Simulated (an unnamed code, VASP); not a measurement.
# Cross-check of GaS between VASP and the unnamed code, part 2 of 2

Aim: how closely do two programs agree when they are given the same cell, functional and k mesh? The cell is taken from a series of runs on this material, whose earlier steps may have relaxed, scaled, displaced or heated it; both programs get it as it stands.

VASP 6.6.1 and the unnamed code.

So far: Set-up; VASP: dielectric response, PBE.

## 3. The unnamed code: dielectric response, PBE

Level of this step: the unnamed code beside VASP: Kohn-Sham DFT, plane waves, PBE (unnamed code).

The unnamed code runs on its default PAW (the set named soft_2) files.

The same cell, functional and mesh now go to the unnamed code, which takes its cutoff from its data sets.

Input file input.yaml:

```yaml
crystal:
  lattice:
    - [3.585, 0.0, 0.0]
    - [-1.7925, 3.1047010726, 0.0]
    - [0.0, 0.0, 15.5]
  atoms:
    - { symbol: Ga, position: [0.3333333333, 0.6666666667, 0.17] }
    - { symbol: Ga, position: [0.6666666667, 0.3333333333, 0.67] }
    - { symbol: Ga, position: [0.3333333333, 0.6666666667, 0.33] }
    - { symbol: Ga, position: [0.6666666667, 0.3333333333, 0.83] }
    - { symbol: S, position: [0.3333333333, 0.6666666667, 0.6] }
    - { symbol: S, position: [0.6666666667, 0.3333333333, 0.1] }
    - { symbol: S, position: [0.3333333333, 0.6666666667, 0.9] }
    - { symbol: S, position: [0.6666666667, 0.3333333333, 0.4] }
kpoints:
  mp_grid: { grid: [6, 6, 2] }
hamiltonian:
  xc: pbe
scf:
  occupations: { method: fixed }
dielectric: {}
```

On the command line:

```
dft run input.yaml --threads 3 --pin off --max-ram 64512MiB --backend cuda --devices 1 --max-vram 24GiB --events-out ev --progress --plain --runs-dir out
```

Numbers of over 12 decimals in the logs are rounded to 6 here.

Output:

```text
GPUs: using 1 of 1 available (devices: 1).
Engine: dft, x86_64-unknown-linux-gnu
Pseudopotentials: kind: paw
Pseudopotential: Ga, paw, valence charge 13, recommended cutoff 420 eV (normal), Ga.paw
Pseudopotential: S, paw, valence charge 6, recommended cutoff 420 eV (normal), S.paw
Functional definition: PBE
  parameter kappa = 0.804
  parameter beta = 0.066725
  exchange = pbe_x(kappa = kappa, mu = beta*pi^2/3)
  correlation = pbe_c(beta = beta)
device memory: the entry about to start is reckoned to put 2.4 GiB on a device that reports 71.3 GiB free (of which the cap on the GPU budget leaves the run 24.0 GiB)
GPU FFT provider: cuFFT
GPU libraries: cuBLAS 13.8.2, cuFFT 12.4.0, cuSOLVER 12.3.4
Crystal: 8 atoms, lattice volume = 172.520 Å³
Basis set: ecut = 420 eV, 3333 PW (Γ), exchange–correlation on 48×48×216 points (8 copies of the dense FFT grid, shifted against one another)
Bands: 46, of which v1, the nominal top of the filled ones, is band 38 counted from 1 (37 counted from 0)
Symmetry: 24 space group operations
k-points: 26 of 72 (irreducible under 2 space group operations, time reversal used)
Non-local potential: Ga, projectors of the file, l = 0: 2, l = 1: 2, l = 2: 3, l = 3: 1
Non-local potential: S, projectors of the file, l = 0: 2, l = 1: 2, l = 2: 2
PAW form: soft (Blöchl's): semilocal exchange-correlation on the pseudo side does not see the compensation charge
PAW one-centre angular grid: Ga, 590 points (default); XC on 64 Gauss nodes
PAW one-centre angular grid: S, 110 points (default); XC on 64 Gauss nodes
Initial density: superposition of atomic densities (neutral atoms: chi_scale 0, normalization atom), corrected by the library's trained network
Initial wavefunctions: pseudopotential atomic-orbital guess
GPU buffer pool allocated for 62208 grid points (all kernels)
GPU transforms: local potential and band sums: pruned to the plane-wave sphere, on 24×24×108
Functional: x = pbe(κ = 0.804, μ = 0.219515), c = pbe(β = 0.066725)
SCF iter   1: F=—  HF=-18745.454464 eV  |F-HF|=—  |Δ(HF+E_count)|=         —  Δρ=1.20e-3  dr2=2.07e-3  ethr=1.77e-3  ⟨swp⟩=4.0  Hψ=3863  notcnv=0  defer=128
preconditioner: auto → Resta (q_TF=auto, 2.380 Å⁻¹)  ε∞=4.0  [insulator: Δε(μ)=1.568 eV  Ē_g=14.161 eV  n_scr=52 (ndim 8)  ℏωp=24.6 eV  f_vac=0.035  ε∞_Penn≈4.0]
SCF iter   2: F=—  HF=-18745.454653 eV  |F-HF|=—  |Δ(HF+E_count)|=   1.90e-4  Δρ=6.25e-4  dr2=4.79e-4  ethr=2.73e-6  ⟨swp⟩=2.1  Hψ=2446  notcnv=0  defer=156
SCF iter   3: F=—  HF=-18745.455137 eV  |F-HF|=—  |Δ(HF+E_count)|=   4.84e-4  Δρ=1.94e-4  dr2=4.52e-5  ethr=6.30e-7  ⟨swp⟩=2.0  Hψ=2130  notcnv=0  defer=154
SCF iter   4: F=—  HF=-18745.455054 eV  |F-HF|=—  |Δ(HF+E_count)|=   8.32e-5  Δρ=7.07e-5  dr2=6.73e-6  ethr=5.95e-8  ⟨swp⟩=2.0  Hψ=2080  notcnv=0  defer=104
SCF iter   5: F=—  HF=-18745.455264 eV  |F-HF|=—  |Δ(HF+E_count)|=   2.10e-4  Δρ=2.29e-5  dr2=1.12e-6  ethr=8.86e-9  ⟨swp⟩=2.0  Hψ=1995  notcnv=0  defer=104
SCF iter   6: F=—  HF=-18745.455266 eV  |F-HF|=—  |Δ(HF+E_count)|=   1.80e-6  Δρ=6.29e-6  dr2=9.20e-8  ethr=1.47e-9  ⟨swp⟩=2.0  Hψ=1524  notcnv=0  defer=104
SCF iter   7: F=—  HF=-18745.455266 eV  |F-HF|=—  |Δ(HF+E_count)|=   1.55e-7  Δρ=1.64e-6  dr2=9.80e-9  ethr=1.21e-10  ⟨swp⟩=2.0  Hψ=1560  notcnv=0  defer=104
SCF iter   8: F=—  HF=-18745.455266 eV  |F-HF|=—  |Δ(HF+E_count)|=   5.00e-9  Δρ=3.94e-7  dr2=2.86e-10  ethr=1.29e-11  ⟨swp⟩=3.0  Hψ=2075  notcnv=0  defer=104
SCF iter   9: F=-18745.455266 eV  HF=-18745.455266 eV  |F-HF|=4.37e-11  |Δ(HF+E_count)|=  4.18e-10  Δρ=8.75e-8  dr2=2.05e-11  ethr=1.00e-12  ⟨swp⟩=10.4  Hψ=4487  notcnv=0
SCF 1 converged in 9 iterations: F = -18745.455266 eV  dr2 = 2.05e-11
  greatest PAW one-centre occupation: 0.995 electrons in one spin orbital (limit 2), on the Ga atom at site 1 (counted from 0), in its partial waves of l = 2
the response reads at least the filled bands of the reference SCF and the lowest empty band at each k-point, and that SCF's band table does not vouch for those bands. The notice of the band table in this run's record says why
device memory: the entry about to start is reckoned to put 0.1 GiB (of the 0.2 GiB reckoned in all, the device holds 0.1 GiB already) on a device that reports 71.2 GiB free (of which the cap on the GPU budget leaves the run 23.9 GiB)
device memory: the entry about to start is reckoned to put 2.0 GiB (of the 2.1 GiB reckoned in all, the device holds 0.1 GiB already) on a device that reports 71.2 GiB free (of which the cap on the GPU budget leaves the run 23.9 GiB)
DFPT response loops at Γ: preconditioner auto → Resta (q_TF=auto, 2.380 Å⁻¹)  ε∞=6.2 (no band partly filled); β = 1.00, the filter's whole step (`scf.mixing.beta` (0.50) is not read by the response loops at its default; to damp them type it under 1.00, their step now; it binds the ground state too); Broyden in place of MSR1
── the response to a field inside a basis, on 14×14×4 k-points: an SCF that follows is theirs, and a resumed run solves both again ──
device memory: the entry about to start is reckoned to put 0.8 GiB on a device that reports 70.8 GiB free (of which the cap on the GPU budget leaves the run 23.9 GiB)
GPU FFT provider: cuFFT
GPU libraries: cuBLAS 13.8.2, cuFFT 12.4.0, cuSOLVER 12.3.4
Bands: 39, of which v1, the nominal top of the filled ones, is band 38 counted from 1 (37 counted from 0)
k-points: 112 of 784 (irreducible under 8 space group operations)
Initial density: handed on by an earlier stage of this run
Initial wavefunctions: pseudopotential atomic-orbital guess (no wavefunctions were taken with the density)
GPU buffer pool allocated for 62208 grid points (all kernels)
GPU transforms: band sums: pruned to the plane-wave sphere, on 24×24×108
Eigensolver: Dense (112 Hₖ)
SCF iter   1: F=—  HF=-18745.158775 eV  |F-HF|=—  |Δ(HF+E_count)|=         —  Δρ=5.75e-4  dr2=2.51e-4  ethr=1.00e-1
preconditioner: auto → Resta (q_TF=auto, 2.380 Å⁻¹)  ε∞=4.7  [insulator: Δε(μ)=1.657 eV  Ē_g=12.825 eV  n_scr=52 (ndim 8)  ℏωp=24.6 eV  f_vac=0.034  ε∞_Penn≈4.7]
SCF iter   2: F=—  HF=-18745.158845 eV  |F-HF|=—  |Δ(HF+E_count)|=   7.02e-5  Δρ=3.14e-4  dr2=7.39e-5  ethr=3.30e-7
SCF iter   3: F=—  HF=-18745.158887 eV  |F-HF|=—  |Δ(HF+E_count)|=   4.17e-5  Δρ=1.12e-4  dr2=1.46e-5  ethr=9.72e-8
SCF iter   4: F=—  HF=-18745.158886 eV  |F-HF|=—  |Δ(HF+E_count)|=   9.51e-7  Δρ=2.15e-5  dr2=9.87e-7  ethr=1.92e-8
SCF iter   5: F=-18745.158887 eV  HF=-18745.158887 eV  |F-HF|=3.94e-8  |Δ(HF+E_count)|=   7.42e-7  Δρ=3.30e-6  dr2=2.80e-8  ethr=1.30e-9
SCF 1 converged in 5 iterations: F = -18745.158887 eV  dr2 = 2.80e-8
  greatest PAW one-centre occupation: 0.994 electrons in one spin orbital (limit 2), on the Ga atom at site 3 (counted from 0), in its partial waves of l = 2
device memory: the entry about to start is reckoned to put 0.1 GiB (of the 0.5 GiB reckoned in all, the device holds 0.4 GiB already) on a device that reports 65.4 GiB free (of which the cap on the GPU budget leaves the run 23.5 GiB)
device memory: the entry about to start is reckoned to put 4.8 GiB on a device that reports 68.5 GiB free (of which the cap on the GPU budget leaves the run 23.8 GiB)
DFPT response loops at Γ: preconditioner auto → Resta (q_TF=auto, 2.380 Å⁻¹)  ε∞=6.0 (no band partly filled); β = 1.00, the filter's whole step (`scf.mixing.beta` (0.50) is not read by the response loops at its default; to damp them type it under 1.00, their step now; it binds the ground state too); Broyden in place of MSR1
SCF converged after 9 iterations
Free energy (F): -18745.455266 eV
Harris-Foulkes:  -18745.455266 eV  (|F-HF|=4.37e-11)
Internal energy: -18745.455266 eV  (E = F + TS)
E sigma→0 (E₀):  -18745.455266 eV
Fermi energy:    6.352165 eV
--- Per-component energies (eV) ---
  E_band       = -315.402816
  E_kinetic    = 888.951303
  E_local      = -9992.035447  (includes V_loc(G=0)·N_el)
  E_nonlocal   = 1815.496464
  E_hartree    = 4610.451805
  E_xc         = -663.677492
  E_vxc        = -580.206122  (∫ρ·V_xc dr)
  E_paw        = -10358.868675  (= ΣΔE_a)
  E_vpaw       = -1668.512046  (= ΣTr[D̂ρ^β])
  E_aug_tail   = -0.000440  (compensation charges beyond the density's cutoff)
  E_ewald      = -5045.772784
  E_smearing   = -0.000000  (= −TS)
  E_closure    = 0.000000  (closes the sum)
  Σ components = -18745.455266   (vs F -18745.455266, Δ=0.00e0)
--- Band table (eV; the first three rows and the last of 26) ---
  k-point 0: bands = [... 34 lower, 4.9022, 4.9270, 4.9270, 6.3522, 7.9957, 8.6947, 9.1915, 9.4005, ... 4 higher]
  k-point 1: bands = [... 34 lower, 4.8969, 4.8969, 5.6258, 5.6258, 8.4362, 8.4362, 9.2779, 9.2779, ... 4 higher]
  k-point 2: bands = [... 34 lower, 4.4526, 4.5881, 5.2770, 6.1373, 9.0820, 9.3545, 9.4472, 9.7249, ... 4 higher]
  k-point 25: bands = [... 34 lower, 3.9227, 3.9227, 4.7221, 4.7221, 8.7450, 8.7450, 9.2024, 9.2024, ... 4 higher]
--- Dielectric response (ions clamped): 3 representative field directions + reference, inside a basis on a mesh of 784 k-points (Σ response iterations 21) ---
  ε∞ (high-frequency dielectric tensor):
        6.978744     0.000000     0.000000
        0.000000     6.978744     0.000000
        0.000000     0.000000     5.540277
  Born effective charges Z* (e; rows j = field, columns β = displacement):
    site 0:
         2.26505    0.00000    0.00000
        -0.00000    2.26505    0.00000
        -0.00000    0.00000    1.00218
    site 1:
         2.26505    0.00000    0.00000
        -0.00000    2.26505    0.00000
        -0.00000   -0.00000    1.00218
    site 2:
         2.26505    0.00000    0.00000
        -0.00000    2.26505   -0.00000
         0.00000   -0.00000    1.00218
    site 3:
         2.26505   -0.00000    0.00000
        -0.00000    2.26505   -0.00000
        -0.00000    0.00000    1.00218
    site 4:
        -2.26505   -0.00000   -0.00000
         0.00000   -2.26505   -0.00000
        -0.00000   -0.00000   -1.00218
    site 5:
        -2.26505    0.00000   -0.00000
        -0.00000   -2.26505   -0.00000
         0.00000    0.00000   -1.00218
    site 6:
        -2.26505   -0.00000    0.00000
        -0.00000   -2.26505    0.00000
        -0.00000    0.00000   -1.00218
    site 7:
        -2.26505    0.00000   -0.00000
         0.00000   -2.26505    0.00000
        -0.00000   -0.00000   -1.00218
  Z* charge neutrality: 1.975e-2 e pre-enforcement
  solved inside a basis spanned on kpoints, on 14×14×4 k-points, its susceptibility summed on 16×16×4: ε∞ is read to err by 4.5e-2, Z* by 2.1e-2 e (field_mesh: kpoints solves on kpoints); Z* is corrected for what the basis lacks
```

Wall time 68 s (1 × NVIDIA H100 80GB HBM3 (shared by up to 3 runs) with 3 threads of AMD EPYC 7R13 (Zen 3), shared host).

## 4. Side by side

Known differences besides the potentials themselves: fixed occupations in the unnamed code, narrow Gaussian smearing in VASP; VASP's response is taken on the typed mesh, the unnamed code refines its own for the field response alone; the cutoff is 420 eV in the unnamed code and 400 eV in VASP. Total energies have different zeros and are not compared.

Compared:

| quantity | unnamed code | VASP | difference |
| --- | --- | --- | --- |
| ε∞ xx | 6.98 | 7.30 | -4.36 % |
| ε∞ yy | 6.98 | 7.30 | -4.36 % |
| ε∞ zz | 5.54 | 5.66 | -2.07 % |
| Born charge of Ga1 (mean of the diagonal) (e) | 1.84 | 1.89 | -0.05 |
| Born charge of S5 (mean of the diagonal) (e) | -1.84 | -1.89 | +0.05 |

## 5. What came out

* difference in ε∞ xx (dielectric response, PBE): -4.4 %

In words: The difference in ε∞ xx is -4.4 % (dielectric response, PBE), within the 5 % picked in this series as the mark of a large difference. How closely two codes agree says nothing of how well the functional describes the real material.

[Lines on the potential files, build, host, timing and source positions are cut from VASP's logs without a mark.]

[Logs are printed without paths, hosts, clocks, repeated set-up lines and the standing remarks that a program may print on its own settings, such as how far it seeks lower states.]

[Hosts, paths, dates, database ids (printed as entryN), source tags and the programs' standing remarks are cut or masked in the printed files.]

[VASP runs that did not converge can be left out without a line of their own.]
